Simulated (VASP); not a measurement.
# HgPt (P4/mmm) in VASP: further runs, part 4 of 4

VASP 6.6.1. Earlier steps stand in the parts before.

## 5. Single point, PBEsol (strain +0.015 along x and y, +0.030 along z)

File INCAR:

```
ALGO = Fast ; EDIFF = 1E-7
ENCUT = 520 ; GGA = PS
ISIF = 2 ; ISMEAR = 0
LASPH = True ; LCHARG = False
LREAL = False ; LWAVE = False
NBANDS = 18 ; NELM = 60
PREC = Accurate ; SIGMA = 0.15
```

File KPOINTS:

```
k-points
0
Gamma
  16 16 12
```

File POSCAR:

```
HgPt
1.0
    3.0155650000      0.0000000000      0.0000000000
    0.0000000000      3.0155650000      0.0000000000
    0.0000000000      0.0000000000      3.9397500000
Hg Pt
1 1
Direct
    0.0000000000      0.0000000000      0.0000000000
    0.5000000000      0.5000000000      0.5000000000
```

Potentials or basis: VASP PAW PBE potentials, release 64 (Hg, Pt).

Started as:

```sh
cat potpaw_PBE.64/Hg/POTCAR potpaw_PBE.64/Pt/POTCAR > POTCAR
mpirun -np 1 vasp_std > vasp.out
```

OUTCAR:

```text
EDIFF = 1E-7
   ENCUT = 520
   GGA = PS
   ISIF = 2
   ISMEAR = 0
   LASPH = True
   LREAL = False
   NELM = 60
   PREC = Accurate

 ion  position               nearest neighbor table
   1  0.000  0.000  0.000-   2 2.90   2 2.90   2 2.90   2 2.90   2 2.90   2 2.90   2 2.90   2 2.90

   2  0.500  0.500  0.500-   1 2.90   1 2.90   1 2.90   1 2.90   1 2.90   1 2.90   1 2.90   1 2.90

  LATTYP: Found a simple tetragonal cell.
 ALAT       =     3.0155650000
 C/A-ratio  =     1.3064715899

  Lattice vectors:

 A1 = (   3.0155650000,   0.0000000000,   0.0000000000)
 A2 = (   0.0000000000,   3.0155650000,   0.0000000000)
 A3 = (   0.0000000000,   0.0000000000,   3.9397500000)

Analysis of symmetry for initial positions (statically):
=====================================================================
 Subroutine PRICEL returns:
 Original cell was already a primitive cell.

 Routine SETGRP: Setting up the symmetry group for a
 simple tetragonal supercell.

 Subroutine GETGRP returns: Found 16 space group operations
 (whereof 16 operations were pure point group operations)
 out of a pool of 16 trial point group operations.

The static configuration has the point symmetry D_4h.

Analysis of symmetry for dynamics (positions and initial velocities):
=====================================================================
 Subroutine PRICEL returns:
 Original cell was already a primitive cell.

 Routine SETGRP: Setting up the symmetry group for a
 simple tetragonal supercell.

 Subroutine GETGRP returns: Found 16 space group operations
 (whereof 16 operations were pure point group operations)
 out of a pool of 16 trial point group operations.

The dynamic configuration has the point symmetry D_4h.

 Subroutine INISYM returns: Found 16 space group operations
 (whereof 16 operations are pure point group operations),
 and found     1 'primitive' translations

----------------------------------------------------------------------------------------

                                     Primitive cell

  volume of cell :      35.8266

  direct lattice vectors                    reciprocal lattice vectors
     3.015565000  0.000000000  0.000000000     0.331612816  0.000000000  0.000000000
     0.000000000  3.015565000  0.000000000     0.000000000  0.331612816  0.000000000
     0.000000000  0.000000000  3.939750000     0.000000000  0.000000000  0.253823212

  length of vectors
     3.015565000  3.015565000  3.939750000     0.331612816  0.331612816  0.253823212

  position of ions in fractional coordinates (direct lattice)
     0.000000000  0.000000000  0.000000000
     0.500000000  0.500000000  0.500000000

  ion indices of the primitive-cell ions
   primitive index   ion index
                 1           1
                 2           2

----------------------------------------------------------------------------------------

 KPOINTS: k-points

Automatic generation of k-mesh.
 Grid dimensions read from file:
 generate k-points for:   16   16   12

 Generating k-lattice:

  Cartesian coordinates                     Fractional coordinates (reciprocal lattice)
     0.020725801  0.000000000  0.000000000     0.062500000  0.000000000  0.000000000
     0.000000000  0.020725801  0.000000000     0.000000000  0.062500000  0.000000000
     0.000000000  0.000000000  0.021151934     0.000000000  0.000000000  0.083333333

  Length of vectors
     0.020725801  0.020725801  0.021151934

  Shift w.r.t. Gamma in fractional coordinates (k-lattice)
     0.000000000  0.000000000  0.000000000

 Subroutine IBZKPT returns following result:
 ===========================================

 Found    315 irreducible k-points:

 Following reciprocal coordinates:
            Coordinates               Weight
  0.000000  0.000000  0.000000      1.000000
  0.062500  0.000000  0.000000      4.000000
  0.125000  0.000000  0.000000      4.000000
  0.187500  0.000000  0.000000      4.000000
  0.250000  0.000000  0.000000      4.000000
  0.312500  0.000000  0.000000      4.000000
[... 16 lines left out ...]
  0.437500  0.125000  0.000000      8.000000
  0.500000  0.125000  0.000000      4.000000
 [... further k-points ...]
   k-points           NKPTS =    315   k-points in BZ     NKDIM =    315   number of bands    NBANDS=     18
   number of dos      NEDOS =    301   number of ions     NIONS =      2
   total plane-waves  NPLWV =  17280
   dimension x,y,z NGX =    24 NGY =   24 NGZ =   30
   dimension x,y,z NGXF=    48 NGYF=   48 NGZF=   60
   ions per type =               1   1
   NGX,Y,Z   is equivalent  to a cutoff of  13.23, 13.23, 12.66 a.u.
   NGXF,Y,Z  is equivalent  to a cutoff of  26.46, 26.46, 25.32 a.u.
 SYSTEM =  unknown system
   PREC   = accura    normal or accurate (medium, high low for compatibility)
   ISTART =      0    job   : 0-new  1-cont  2-samecut
   ICHARG =      2    charge: 1-file 2-atom 10-const
   ISPIN  =      1    spin polarized calculation?
   LNONCOLLINEAR =      F non collinear calculations
   LSORBIT =      F    spin-orbit coupling
   LASPH  =      T    aspherical Exc in radial PAW
   ENCUT  =  520.0 eV  38.22 Ry    6.18 a.u.   5.61  5.61  7.33*2*pi/ulx,y,z
   NELM   =     60;   NELMIN=  2; NELMDL= -5     # of ELM steps
   EDIFF  = 0.1E-06   stopping-criterion for ELM
   LREAL  =      F    real-space projection
   EDIFFG = 0.1E-05   stopping-criterion for IOM
   NSW    =      0    number of steps for IOM
   IBRION =     -1    ionic relax: 0-MD 1-quasi-New 2-CG
   NFREE  =      0    steps in history (QN), initial steepest desc. (CG)
   ISIF   =      2    stress and relaxation
   ISYM   =      2    0-nonsym 1-usesym 2-fastsym
   POTIM  = 0.5000    time-step for ionic-motion
   TEBEG  =    0.0;   TEEND  =   0.0 temperature during run
   PSTRESS=    0.0 pullay stress
   NELECT =      22.0000    total number of electrons
   NUPDOWN=      -1.0000    fix difference up-down
   EMIN   =  10.00;   EMAX   =-10.00  energy-range for DOS
   EFERMI =   0.00;   METHOD = LEGACY
   ISMEAR =     0;   SIGMA  =   0.15  broadening in eV -4-tet -1-fermi 0-gaus
   EFERMI_NEDOS =   21; number of points for ismear=-14 and -15
   IALGO  =     68    algorithm
   IMIX   =      4    mixing-type and parameters
     AMIX     =   0.40;   BMIX     =  1.00
     AMIX_MAG =   1.60;   BMIX_MAG =  1.00
  volume/ion in A,a.u.               =      17.91       120.89
  Fermi-wavevector in a.u.,A,eV,Ry     =   1.391491  2.629537 26.344239  1.936247
  Thomas-Fermi vector in A             =   2.515325
   LORBIT       =      0    0 simple, 1 ext, 2 COOP (PROOUT), +10 PAW based schemes
   GGA     = PS    functional components
   LHFCALC =     F    Hartree Fock is set to
   AEXX    =    0.0000 exact exchange contribution
   IVDW    =     0    specifies the selected vdW correction
   LEPSILON=     F    determine dielectric tensor
   LRPA    =     F    only Hartree local field effects (RPA)
 non-spin polarized calculation
 RMM-DIIS sequential band-by-band and
 Gauss-broadening in eV      SIGMA  =   0.15
  energy-cutoff  :      520.00
  volume of cell :       35.83
 maximum number of plane-waves:       991
 NGX is ok and might be reduce to    24
   NGX = 11   NGY = 11   NGZ = 15

 number of electron      22.0000004 magnetization

 Free energy of the ion-electron system (eV)
  ---------------------------------------------------
  ext. energy  EPLUGINS =         0.00000000
  ---------------------------------------------------
  free energy    TOTEN  =        -7.51513032 eV

  energy without entropy =       -7.50794407  energy(sigma->0) =       -7.51153719

 E-fermi :   6.4795     XC(G=0): -12.6052

 val. band max:        6.4775699624   @ k =   0.3125   0.1250   0.4167
 cond. band min:       6.4817799978   @ k =   0.4375   0.1250   0.5000
 fundamental gap:      0.0042100353
 Fermi energy:         6.4794750736

 k-point     1 :       0.0000    0.0000    0.0000
  band No.  band energies     occupation
      1      -3.6010      2.00000
      2      -1.8962      2.00000
      3      -1.6759      2.00000
      4      -0.3150      2.00000
      5      -0.3150      2.00000
      6       0.2521      2.00000
[... 10 lines left out ...]
     17      21.7631      0.00000
     18      23.8300      0.00000
[... 463 lines left out ...]
 k-point    24 :       0.5000    0.1250    0.0000
  band No.  band energies     occupation
      1      -1.2293      2.00000
      2      -1.1057      2.00000
      3      -0.8405      2.00000
      4      -0.7201      2.00000
      5      -0.2914      2.00000
      6       1.5506      2.00000
[... 10 lines left out ...]
     17      18.7995      0.00000
     18      19.8658      0.00000

 [... further k-points ...]

------------------------ aborting loop because EDIFF is reached ----------------------------------------

  FORCE on cell =-STRESS in cart. coord.  units (eV):
  Direction    XX          YY          ZZ          XY          YZ          ZX
  --------------------------------------------------------------------------------------
  -------------------------------------------------------------------------------------
  Total       -1.3150149     -1.3150149     -1.3020606      0.0000000      0.0000000      0.0000000
  in kB      -58.8078363    -58.8078363    -58.2285163      0.0000000      0.0000000      0.0000000
  external PRESSURE =     -58.6147296 kB  Pullay stress =       0.0000000 kB

 VOLUME and BASIS-vectors are now :
 -----------------------------------------------------------------------------
  energy-cutoff  :      520.00
  volume of cell :       35.83
      direct lattice vectors                 reciprocal lattice vectors
     3.015565000  0.000000000  0.000000000     0.331612816  0.000000000  0.000000000
     0.000000000  3.015565000  0.000000000     0.000000000  0.331612816  0.000000000
     0.000000000  0.000000000  3.939750000     0.000000000  0.000000000  0.253823212

 POSITION                                       TOTAL-FORCE (eV/Angst)
 -----------------------------------------------------------------------------------
      0.00000      0.00000      0.00000         0.000000      0.000000      0.000000
      1.50778      1.50778      1.96988         0.000000      0.000000      0.000000
 -----------------------------------------------------------------------------------
    total drift:                                0.000000      0.000000     -0.000000

  FREE ENERGIE OF THE ION-ELECTRON SYSTEM (eV)
  ---------------------------------------------------
  free  energy   TOTEN  =        -7.5151303193 eV

  energy  without entropy=       -7.5079440653  energy(sigma->0) =       -7.51153719
```

Run time: 2.2 min. Hardware: 1 thread of AMD EPYC 7R13 (Zen 3), shared host; peak memory 0.29 GiB.

Results:

- Free energy: -7.5151 eV
- Pressure: -5.9 GPa
- Band gap on the k mesh: zero (bands 11 and 12 overlap by 3.78 eV)

Caveat: the cell differs from its parent crystal (strain +0.015 along x and y, +0.030 along z); the cell stands under tension; the PAW data sets were made with another functional, which shifts forces and pressure a little; spin-orbit coupling is left out, which moves the levels of the heavy elements.

## 6. Summary

| potentials or basis | cell | cutoff (eV) | gap on the mesh (eV) | pressure (GPa) |
| --- | --- | --- | --- | --- |
| VASP PAW PBE potentials, release 64 (Hg_sv_GW, Pt_sv_GW) | a = 2.882, b = 2.882, c = 3.768 Å, 2 atoms | 570 | none | 20.5 |
| VASP PAW PBE potentials, release 64 (Hg, Pt) | a = 3.016, b = 3.016, c = 3.882 Å, 2 atoms | 520 | none | -3.7 |
| VASP PAW PBE potentials, release 64 (Hg, Pt) | a = 3.060, b = 3.060, c = 3.825 Å, 2 atoms | 520 | none | -5.7 |
| VASP PAW PBE potentials, release 64 (Hg, Pt) | a = 3.016, b = 3.016, c = 3.940 Å, 2 atoms | 520 | none | -5.9 |

Alike in all rows: task single point; level PBEsol; no spin polarisation; k mesh 16 × 16 × 12; smearing gaussian 0.15 eV.

Caveats: the PAW data sets were made with another functional, which shifts forces and pressure a little; spin-orbit coupling is left out, which moves the levels of the heavy elements; the cell stands under tension (at least some runs); the cell stands under pressure (at least some runs).

Absolute energies hang on the potentials; compare differences alone.

The gap in the log of VASP goes by the Fermi energy; the results here count the filled bands.